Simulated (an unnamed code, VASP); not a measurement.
**H23C11 (amorphous polyisobutylene at 580 K): VASP beside the unnamed code**

Wanted: the spread between two codes on one cell, functional and k mesh. The cell is taken from a series of runs on this material, whose earlier steps may have relaxed, scaled, displaced or heated it; both programs get it as it stands.

Method: plane waves, with VASP 6.6.1 beside it; r2SCAN with D3(BJ), in the unnamed code.

## 1. Starting point

The cell holds 136 atoms: 44 C and 92 H. Its edges and angles: a = 11.232 Å, b = 11.232 Å, c = 11.232 Å, α = 90.0°, β = 90.0°, γ = 90.0°. As first built, before any earlier steps moved the atoms or strained the cell (in the runner's words): 2 polyisobutylene chains of 5 units placed at random, at 0.728 g/cm^3; overlaps pushed apart, then 20 ps at 800 K with MMFF94 bonds, angles, torsions, charges and radii (Halgren, J. Comput. Chem. 17, 490 (1996)) in harmonic and 12-6 forms; charges of ions scaled by 0.8. Snapshot after 30 ps at 580 K and fixed volume.

## 2. The unnamed code: single point, r2SCAN with D3(BJ)

The unnamed code runs on its default PAW (the set named soft_2) files.

With cell and atoms fixed, the geometry can't cause a difference; cores, projectors, grids and the points listed under the comparison can.

Input file input.yaml:

```yaml
crystal:
  lattice:
    - [11.23193, 0.0, 0.0]
    - [0.0, 11.23193, 0.0]
    - [0.0, 0.0, 11.23193]
  atoms:
    - { symbol: C, position: [0.34554, 0.29475, 0.06324] }
    - { symbol: C, position: [0.22536, 0.25415, 0.06349] }
    - { symbol: C, position: [0.15749, 0.21845, 0.17154] }
    - { symbol: C, position: [0.11714, 0.33394, 0.23344] }
    - { symbol: C, position: [0.24556, 0.15887, 0.26754] }
    - { symbol: C, position: [0.07145, 0.11625, 0.16769] }
    - { symbol: C, position: [0.96122, 0.11494, 0.08388] }
    - { symbol: C, position: [0.91095, 0.24449, 0.06468] }
    - { symbol: C, position: [0.99078, 0.06767, 0.95778] }
    - { symbol: C, position: [0.8522, 0.0466, 0.13468] }
    - { symbol: C, position: [0.85376, 0.91198, 0.18455] }
    - { symbol: C, position: [0.90078, 0.90529, 0.3133] }
    - { symbol: C, position: [0.71301, 0.89048, 0.18984] }
    - { symbol: C, position: [0.93408, 0.84426, 0.10192] }
    - { symbol: C, position: [0.9471, 0.70765, 0.09824] }
    - { symbol: C, position: [0.95242, 0.65597, 0.2249] }
    - { symbol: C, position: [0.8384, 0.64302, 0.03474] }
    - { symbol: C, position: [0.05294, 0.66697, 0.0204] }
    - { symbol: C, position: [0.18792, 0.71211, 0.04842] }
    - { symbol: C, position: [0.22534, 0.6659, 0.17276] }
    - { symbol: C, position: [0.21307, 0.84367, 0.05972] }
    - { symbol: C, position: [0.27034, 0.63945, 0.97034] }
    - { symbol: H, position: [0.41601, 0.2289, 0.0896] }
    - { symbol: H, position: [0.34788, 0.3708, 0.1245] }
    - { symbol: H, position: [0.37921, 0.33564, 0.98508] }
    - { symbol: H, position: [0.22459, 0.1901, 0.00529] }
    - { symbol: H, position: [0.16392, 0.32306, 0.02474] }
    - { symbol: H, position: [0.0467, 0.31869, 0.29439] }
    - { symbol: H, position: [0.08874, 0.40131, 0.17495] }
    - { symbol: H, position: [0.20141, 0.36396, 0.27453] }
[... 100 atom lines left out ...]
    - { symbol: H, position: [0.2285, 0.80837, 0.4964] }
    - { symbol: H, position: [0.19607, 0.88223, 0.6274] }
    - { symbol: H, position: [0.27071, 0.95841, 0.5101] }
    - { symbol: H, position: [0.25139, 0.70469, 0.66642] }
    - { symbol: H, position: [0.32026, 0.77963, 0.76274] }
    - { symbol: H, position: [0.39723, 0.65126, 0.69359] }
kpoints:
  mp_grid: { grid: [1, 1, 1] }
hamiltonian:
  xc: r2scan
  dispersion: d3bj
scf:
  occupations: { method: fixed }
output:
  forces: true
  stress: true
  populations: true
  dos:
    method: { smearing: { sigma: 0.08 } }
    de: 0.1
    projected: { site_lists: { C: [C], H: [H] } }
  eigenvalues: true
  write_density: true
  write_potential: true
  volumetric_format: npy
```

Launch:

```
$ dft run input.yaml --threads 8 --pin off --max-ram 15872MiB --backend cpu --events-out ev --progress --plain --runs-dir out
```

Numbers of over 12 decimals in the logs are rounded to 6 here.

The log of the run:

```text
Warning: the engine holds no damping parameters fitted to this dispersion correction and functional, so the run takes those fitted to r2scan beside the three-body term, which d3bj leaves out (hamiltonian.dispersion, under Limitations)
Engine: dft, aarch64-unknown-linux-gnu
Pseudopotentials: kind: paw
Pseudopotential: C, paw, valence charge 4, recommended cutoff 500 eV (meta_gga), C.paw
Pseudopotential: H, paw, valence charge 1, recommended cutoff 500 eV (meta_gga), H.paw
Functional definition: r2SCAN
  parameter k0 = 0.174
  parameter k1 = 0.065
  parameter a1 = 4.9479
  exchange = r2scan_x(k0 = k0, k1 = k1, a1 = a1)
  correlation = r2scan_c
Crystal: 136 atoms, lattice volume = 1416.978 Å³
Basis set: ecut = 500 eV, 36041 PW (Γ), exchange–correlation on 360×360×360 points (64 copies of the dense FFT grid, shifted against one another)
Bands: 270, of which v1, the nominal top of the filled ones, is band 134 counted from 1 (133 counted from 0)
Symmetry: 1 space group operations
Space group: P1 (ITA 1), of the structure as read, at distance tolerance 1.1e-4 Å
k-points: 1
Non-local potential: C, projectors of the file, l = 0: 2, l = 1: 2, l = 2: 1
Non-local potential: H, projectors of the file, l = 0: 2, l = 1: 1
PAW form: soft (Blöchl's): semilocal exchange-correlation on the pseudo side does not see the compensation charge
PAW frozen core: C, regenerated for the run's functional (the file was generated under x = pbe(κ = 0.804, μ = 0.219515), c = pbe(β = 0.066725))
PAW one-centre angular grid: C, 302 points (default); XC on 239 of its mesh's 2573 points in the sphere
PAW one-centre angular grid: H, 302 points (default); XC on 160 Gauss nodes
Initial density: superposition of atomic densities (neutral atoms: chi_scale 0, normalization atom), corrected by the library's trained network
Initial wavefunctions: pseudopotential atomic-orbital guess
Functional: x = r2scan, c = r2scan; τ floored in thin density (d = 2e-4 eV/Å³)
SCF iter   1: F=—  HF=-12555.941449 eV  |F-HF|=—  |Δ(HF+E_count)|=         —  Δρ=6.11e-3  dr2=4.31e-1  dr2_τ=9.81e0  ethr=1.77e-3  ⟨swp⟩=4.0  Hψ=944  notcnv=0  defer=132
preconditioner: auto → Resta (q_TF=auto, 2.067 Å⁻¹)  ε∞=2.0  [insulator: Δε(μ)=5.233 eV  Ē_g=16.006 eV  n_scr=202 (ndim 8)  ℏωp=16.1 eV  f_vac=0.316  ε∞_Penn≈2.0]
SCF iter   2: F=—  HF=-12553.901336 eV  |F-HF|=—  |Δ(HF+E_count)|=    2.04e0  Δρ=3.18e-3  dr2=1.04e-1  dr2_τ=5.44e-3  ethr=1.61e-4  ⟨swp⟩=3.0  Hψ=452  notcnv=0  defer=134
SCF iter   3: F=—  HF=-12553.933153 eV  |F-HF|=—  |Δ(HF+E_count)|=   3.18e-2  Δρ=7.30e-4  dr2=1.21e-2  dr2_τ=1.32e-3  ethr=3.89e-5  ⟨swp⟩=3.0  Hψ=245  notcnv=0  defer=134
SCF iter   4: F=—  HF=-12553.942355 eV  |F-HF|=—  |Δ(HF+E_count)|=   9.20e-3  Δρ=2.72e-4  dr2=1.69e-3  dr2_τ=2.37e-4  ethr=4.52e-6  ⟨swp⟩=3.0  Hψ=276  notcnv=0  defer=134
SCF iter   5: F=—  HF=-12553.946559 eV  |F-HF|=—  |Δ(HF+E_count)|=   4.20e-3  Δρ=9.97e-5  dr2=2.20e-4  dr2_τ=1.04e-5  ethr=6.32e-7  ⟨swp⟩=3.0  Hψ=248  notcnv=0  defer=134
SCF iter   6: F=—  HF=-12553.947623 eV  |F-HF|=—  |Δ(HF+E_count)|=   1.06e-3  Δρ=2.52e-5  dr2=1.27e-5  dr2_τ=1.29e-6  ethr=8.21e-8  ⟨swp⟩=3.0  Hψ=269  notcnv=0  defer=134
SCF iter   7: F=—  HF=-12553.949219 eV  |F-HF|=—  |Δ(HF+E_count)|=   1.60e-3  Δρ=1.08e-5  dr2=2.09e-6  dr2_τ=2.56e-7  ethr=4.73e-9  ⟨swp⟩=2.0  Hψ=406  notcnv=0  defer=134
SCF iter   8: F=-12553.949223 eV  HF=-12553.949223 eV  |F-HF|=6.02e-7  |Δ(HF+E_count)|=   3.65e-6  Δρ=2.20e-6  dr2=9.81e-8  dr2_τ=7.89e-9  ethr=3.73e-11  ⟨swp⟩=27.0  Hψ=2828  notcnv=0
SCF 1 converged in 8 iterations: F = -12553.949223 eV  dr2 = 9.81e-8
  greatest PAW one-centre occupation: 0.691 electrons in one spin orbital (limit 2), on the C atom at site 1 (counted from 0), in its partial waves of l = 0
[...]
atom  85  C      0.09846557    -0.56629397     1.22877622
  atom  86  C     -0.43577030    -3.83511527     2.35496849
  atom  87  C      1.16035841    -0.43760648     0.71421091
  atom  88  C     -1.28615119    -0.69020890    -0.73574781
  atom  89  C     -0.55919162    -2.34947389     0.71342378
  atom  90  C      0.78623009    -2.50122827     1.58207311
  atom  91  H      1.91773481     1.54441457    -0.88885934
  atom  92  H     -0.12578151     0.98010325    -0.58710439
  atom  93  H     -0.83841437    -0.41952113     0.52090256
  atom  94  H     -1.78205615    -0.06016445     0.57723710
  atom  95  H     -0.41843038    -1.02004255    -0.06549778
  atom  96  H      1.64885934     0.28945283    -0.22833256
  atom  97  H      0.42815893    -1.29096813    -0.73440620
  atom  98  H     -0.95115246    -0.43150548     0.30257619
  atom  99  H     -1.04960395    -2.17494593     0.28250680
  atom 100  H     -0.97106855     0.83834400    -0.32108757
  atom 101  H      1.68039125    -0.69708812     1.05432020
  atom 102  H      0.82551769     0.09445577     0.75949511
  atom 103  H     -0.02747947    -0.62656030    -0.06239998
  atom 104  H      0.84168010     1.56841148     0.95720338
  atom 105  H     -0.43037004    -0.37080687     0.59078431
  atom 106  H     -0.50902653    -2.15709682     0.99372414
  atom 107  H      0.51575429    -1.78873659     0.21154491
  atom 108  H     -0.67001292    -0.09981207    -0.12144170
[...]
atom 129  H     -0.28614334     0.31560943     0.12802359
  atom 130  H      0.90712349    -0.24736331     1.07569217
  atom 131  H     -0.39261425     0.49931424    -0.31624249
  atom 132  H      0.52133548     0.56772453    -0.20704221
  atom 133  H     -0.20060491     2.69855964    -1.57429841
  atom 134  H     -0.10148807    -0.30692237    -1.12207320
  atom 135  H      0.72953999     0.30644879     0.93512464
  atom 136  H     -0.76175987     2.10490036    -0.20501587
  max |Σ_I F_I| component: 9.63e-5 eV/Å
--- Stress (GPa, compression-positive) ---
        0.748780       0.720432      -0.142936
        0.720432       0.774404       0.087488
       -0.142936       0.087488       2.284397
  P = ⅓ Tr σ = 1.2692 GPa (12.692 kbar)
--- Band table (eV) ---
  k-point 0: bands = [... 130 lower, -2.7437, -2.6949, -2.6478, -2.6251, 2.9574, 3.8138, 3.9082, 3.9584, ... 132 higher]
--- Löwdin populations: 136 sites ---
  site symbol       q [e]
     0      C      4.4485
     1      C      4.2923
     2      C      3.9029
     3      C      4.4678
     4      C      4.4516
     5      C      4.2807
     6      C      3.9220
     7      C      4.4407
     8      C      4.4183
     9      C      4.2546
    10      C      3.9088
    11      C      4.4663
    12      C      4.4534
    13      C      4.2552
    14      C      3.9073
    15      C      4.4641
    16      C      4.4502
    17      C      4.2661
    18      C      3.8977
    19      C      4.4632
    20      C      4.4634
    21      C      4.4340
    22      H      0.8252
    23      H      0.8281
[...]
128      H      0.8215
   129      H      0.8089
   130      H      0.8162
   131      H      0.8192
   132      H      0.7959
   133      H      0.8207
   134      H      0.8215
   135      H      0.8577
  spilling = 0.011669 (of n_electrons = 268.000000)
```

It took 20 s on 8 threads of Arm Neoverse V2, shared host; peak memory 3.9 GiB.

## 3. VASP: single point, r2SCAN with D3(BJ)

The same cell, functional and mesh now go to VASP, with its own data sets.

Lines of VASP's logs that name or quote its potential files are left out.

Input file INCAR:

```
SYSTEM = H23C11
PREC = Accurate
ENCUT = 660
EDIFF = 1E-06
NELM = 120
ISMEAR = 0
SIGMA = 0.01
LREAL = Auto
ALGO = Normal
METAGGA = R2SCAN
IVDW = 12
VDW_S6 = 1
VDW_S8 = 0.78981345
VDW_A1 = 0.49484001
VDW_A2 = 5.73083694
LASPH = .TRUE.
NBANDS = 229
LORBIT = 11
LWAVE = .FALSE.
LCHARG = .FALSE.
ISIF = 2
GGA_COMPAT = .FALSE.
EFERMI = MIDGAP
LMIXTAU = .TRUE.
```

Input file POSCAR:

```
H23C11
1.0
   11.2319300000      0.0000000000      0.0000000000
    0.0000000000     11.2319300000      0.0000000000
    0.0000000000      0.0000000000     11.2319300000
C H
44 92
Direct
    0.3455400000      0.2947500000      0.0632400000
    0.2253600000      0.2541500000      0.0634900000
    0.1574900000      0.2184500000      0.1715400000
    0.1171400000      0.3339400000      0.2334400000
    0.2455600000      0.1588700000      0.2675400000
    0.0714500000      0.1162500000      0.1676900000
    0.9612200000      0.1149400000      0.0838800000
    0.9109500000      0.2444900000      0.0646800000
    0.9907800000      0.0676700000      0.9577800000
    0.8522000000      0.0466000000      0.1346800000
    0.8537600000      0.9119800000      0.1845500000
    0.9007800000      0.9052900000      0.3133000000
    0.7130100000      0.8904800000      0.1898400000
    0.9340800000      0.8442600000      0.1019200000
    0.9471000000      0.7076500000      0.0982400000
    0.9524200000      0.6559700000      0.2249000000
    0.8384000000      0.6430200000      0.0347400000
    0.0529400000      0.6669700000      0.0204000000
    0.1879200000      0.7121100000      0.0484200000
    0.2253400000      0.6659000000      0.1727600000
    0.2130700000      0.8436700000      0.0597200000
    0.2703400000      0.6394500000      0.9703400000
    0.0039200000      0.5623500000      0.6345500000
    0.9896200000      0.4555200000      0.5490600000
    0.9239000000      0.3538600000      0.6075200000
    0.9733500000      0.3068200000      0.7200600000
    0.9673500000      0.2616200000      0.5227300000
    0.7898500000      0.3873600000      0.6225500000
    0.6741800000      0.3284300000      0.5805100000
    0.5664600000      0.4175600000      0.5980500000
[... 100 atom lines left out ...]
    0.2285000000      0.8083700000      0.4964000000
    0.1960700000      0.8822300000      0.6274000000
    0.2707100000      0.9584100000      0.5101000000
    0.2513900000      0.7046900000      0.6664200000
    0.3202600000      0.7796300000      0.7627400000
    0.3972300000      0.6512600000      0.6935900000
```

Input file KPOINTS:

```
Automatic mesh
0
Gamma
1 1 1
0 0 0
```

The projector-augmented-wave data sets are C and H (PBE family, release 64).

Launch:

```
$ export OMP_NUM_THREADS=3
$ mpirun -np 1 vasp_gam
```

The log of the run:

```text
[banner, memory and clock lines left out]
running    1 mpi-ranks, on    1 nodes
[...]
Offloading initialized ...    1 GPUs detected
[...]
|                                                                             |
|               ----> ADVICE to this user running VASP <----                  |
|                                                                             |
|     You enforced a specific xc type in the INCAR file but a different       |
|     [... a line on the potential file left out ...]
|     I HOPE YOU KNOW WHAT YOU ARE DOING!                                     |
|                                                                             |

 LDA part: xc-table for (None), standard interpolation
 POSCAR, INCAR and KPOINTS ok, starting setup
[...]
entering main loop
       N       E                     dE             d eps       ncg     rms          rms(c)
DAV:   1     0.179783824223E+04    0.17978E+04   -0.14660E+05   458   0.127E+03
DAV:   2    -0.630514467341E+03   -0.24284E+04   -0.22627E+04   583   0.260E+02
DAV:   3    -0.886210229814E+03   -0.25570E+03   -0.25370E+03   588   0.842E+01
DAV:   4    -0.893079527422E+03   -0.68693E+01   -0.68510E+01   572   0.158E+01
[...]
DAV:  20    -0.766063407887E+03   -0.42871E-05   -0.16831E-06   412   0.356E-03    0.178E-03
DAV:  21    -0.766063409086E+03   -0.11981E-05   -0.82141E-07   412   0.254E-03    0.859E-04
DAV:  22    -0.766063409732E+03   -0.64628E-06   -0.46688E-07   364   0.185E-03
   1 F= -.76883483E+03 E0= -.76883483E+03  d E =0.000000E+00
```

Hardware: 1 × NVIDIA H100 80GB HBM3 (shared with other runs) with 1 MPI rank × 3 threads of AMD EPYC 7R13 (Zen 3), shared host.

OUTCAR, selected parts (step 3):

```text
  FREE ENERGIE OF THE ION-ELECTRON SYSTEM (eV)
  ---------------------------------------------------
  free  energy   TOTEN  =      -768.8348272592 eV

  energy  without entropy=     -768.8348272592  energy(sigma->0) =     -768.83482726
```

The run ends at a pressure of 1.38 GPa, with forces up to 6.5 eV/Å.

## 4. Comparison

Known differences besides the potentials themselves: VASP keeps PBE cores, the unnamed code makes them for the functional; fixed occupations in the unnamed code, narrow Gaussian smearing in VASP; the cutoff is 500 eV in the unnamed code and 660 eV in VASP (PREC = Accurate, projectors in real space). Total energies have different zeros and are not compared.

The two programs side by side:

```
              quantity  unnamed  VASP  difference
        pressure (GPa)    1.27   1.38       -0.11
gap on the k mesh (eV)   5.583  5.592      -0.009
```

Forces on 10 of the 136 atoms, those with the largest forces and the largest differences (eV/Å; atoms numbered as in POSCAR):

```
atom         unnamed x, y, z            VASP x, y, z
  C1     3.176, 1.600, 2.586     3.166, 1.573, 2.584
 C14  -2.288, -1.090, -3.858  -2.315, -1.122, -3.844
 C24     2.131, 3.561, 0.918     2.129, 3.548, 0.942
 C38  -5.672, -0.939, -0.855  -5.710, -0.910, -0.830
 C40   -0.436, -3.835, 2.355   -0.418, -3.889, 2.347
 H48  -0.590, -4.475, -3.726  -0.594, -4.524, -3.773
 H56    -0.947, 0.126, 1.503    -0.972, 0.120, 1.568
H110    2.827, -0.741, 0.811    2.892, -0.775, 0.812
H119    2.726, -0.300, 0.990    2.796, -0.303, 0.996
H120     5.856, 1.098, 2.406     5.920, 1.099, 2.432
```

The forces differ by 29 meV/Å r.m.s., which is 2.3 % of the r.m.s. force of 1.273 eV/Å (both taken over all components). A gap on the mesh is an upper bound, since the band edges may lie between its points.

## 5. Outcome

| Item | Value |
| --- | --- |
| r.m.s. force difference (single point, r2SCAN with D3(BJ)) | 2.3 % of the r.m.s. force |

**Reading.** The r.m.s. force difference is 2.3 % of the r.m.s. force (single point, r2SCAN with D3(BJ)), within the 3 % picked in this series as the mark of a large difference. Such differences can come from data sets, numerical settings and the points named under the comparisons, not from the functional's error against experiment.

[Lines on the potential files, build, host, timing and source positions are cut from VASP's logs without a mark.]

[Logs are printed without paths, hosts, clocks, repeated set-up lines and the standing remarks that a program may print on its own settings, such as how far it seeks lower states.]

[Hosts, paths, dates, database ids (printed as entryN), source tags and the programs' standing remarks are cut or masked in the printed files.]

[VASP runs that did not converge can be left out without a line of their own.]

[The MMFF94 radii named for the starting cell were scaled by 0.96; in molecules described by MMFF94, hydrogen bound to N, O or S took a small fixed 12-6 site in their place.]
